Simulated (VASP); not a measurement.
Here is a VASP 6.6.1 calculation.

INCAR

```
  PREC = Accurate
  ENCUT = 520
  EDIFF = 1E-6
  ISMEAR = -1
  SIGMA = 0.05
  LREAL = False
  LASPH = True
  NELM = 100
  ALGO = Fast
  ISIF = 2
  LWAVE = False
  LCHARG = False
  LDIPOL = True
  IDIPOL = 3
  DIPOL = 0.5 0.5 0.500
  GGA = PE
  IBRION = 2
  NSW = 60
  EDIFFG = -0.005
```

The input KPOINTS:

```
Automatic mesh
0
Gamma
  6 6 1
```

POSCAR

```
ScIn
1.0
    3.1949435800      0.0000000000      0.0000000000
    0.0000000000      3.1949435800      0.0000000000
    0.0000000000      0.0000000000     25.9493383500
In Sc
3 3
Selective dynamics
Direct
    0.5000000000      0.5000000000      0.2890247103  F F F
    0.5000000000      0.5000000000      0.4578049421  F F F
    0.5000000000      0.5000000000      0.6265851738  T T T
    0.0000000000      0.0000000000      0.3734148262  F F F
    0.0000000000      0.0000000000      0.5421950579  T T T
    0.0000000000      0.0000000000      0.7109752897  T T T
```

Potentials or basis: VASP PAW PBE potentials, release 64 (In_d, Sc_sv).

Launch:

```console
$ cat potpaw_PBE.64/In_d/POTCAR potpaw_PBE.64/Sc_sv/POTCAR > POTCAR
$ mpirun -np 1 vasp_std > vasp.out
```

Q: What does it give for the band gap on the k mesh?

A: None (metal or under the smearing width).

Q: What does it give for the energy gained by relaxing?

A: 0.3 meV/atom.

Step by step:
| step | energy change (eV) | largest force (eV/Å) | pressure (GPa) |
| --- | --- | --- | --- |
| 1 | 0.0000 | 0.3060 | -0.22 |
| 2 | -0.0008 | 0.3046 | -0.20 |
| 3 | -0.0015 | 0.3035 | -0.18 |
| 4 | -0.0016 | 0.3028 | -0.17 |
| 5 | -0.0018 | 0.3025 | -0.16 |
| 6 | -0.0019 | 0.3001 | -0.16 |
| 7 | -0.0019 | 0.2987 | -0.15 |
| 8 | -0.0019 | 0.2987 | -0.16 |
| 9 | -0.0019 | 0.3000 | -0.15 |
| 10 | -0.0019 | 0.3008 | -0.15 |
| 11 | -0.0019 | 0.3005 | -0.14 |
| 12 | -0.0019 | 0.3018 | -0.12 |
| 13 | -0.0019 | 0.2998 | -0.14 |
| 14 | -0.0020 | 0.3013 | -0.13 |

The PBE relaxation behind this (6 atoms in its input) took 12 min (wall time) on one MPI rank of AMD EPYC 9R45 (Zen 5). The host was shared with other jobs, which can slow a run.
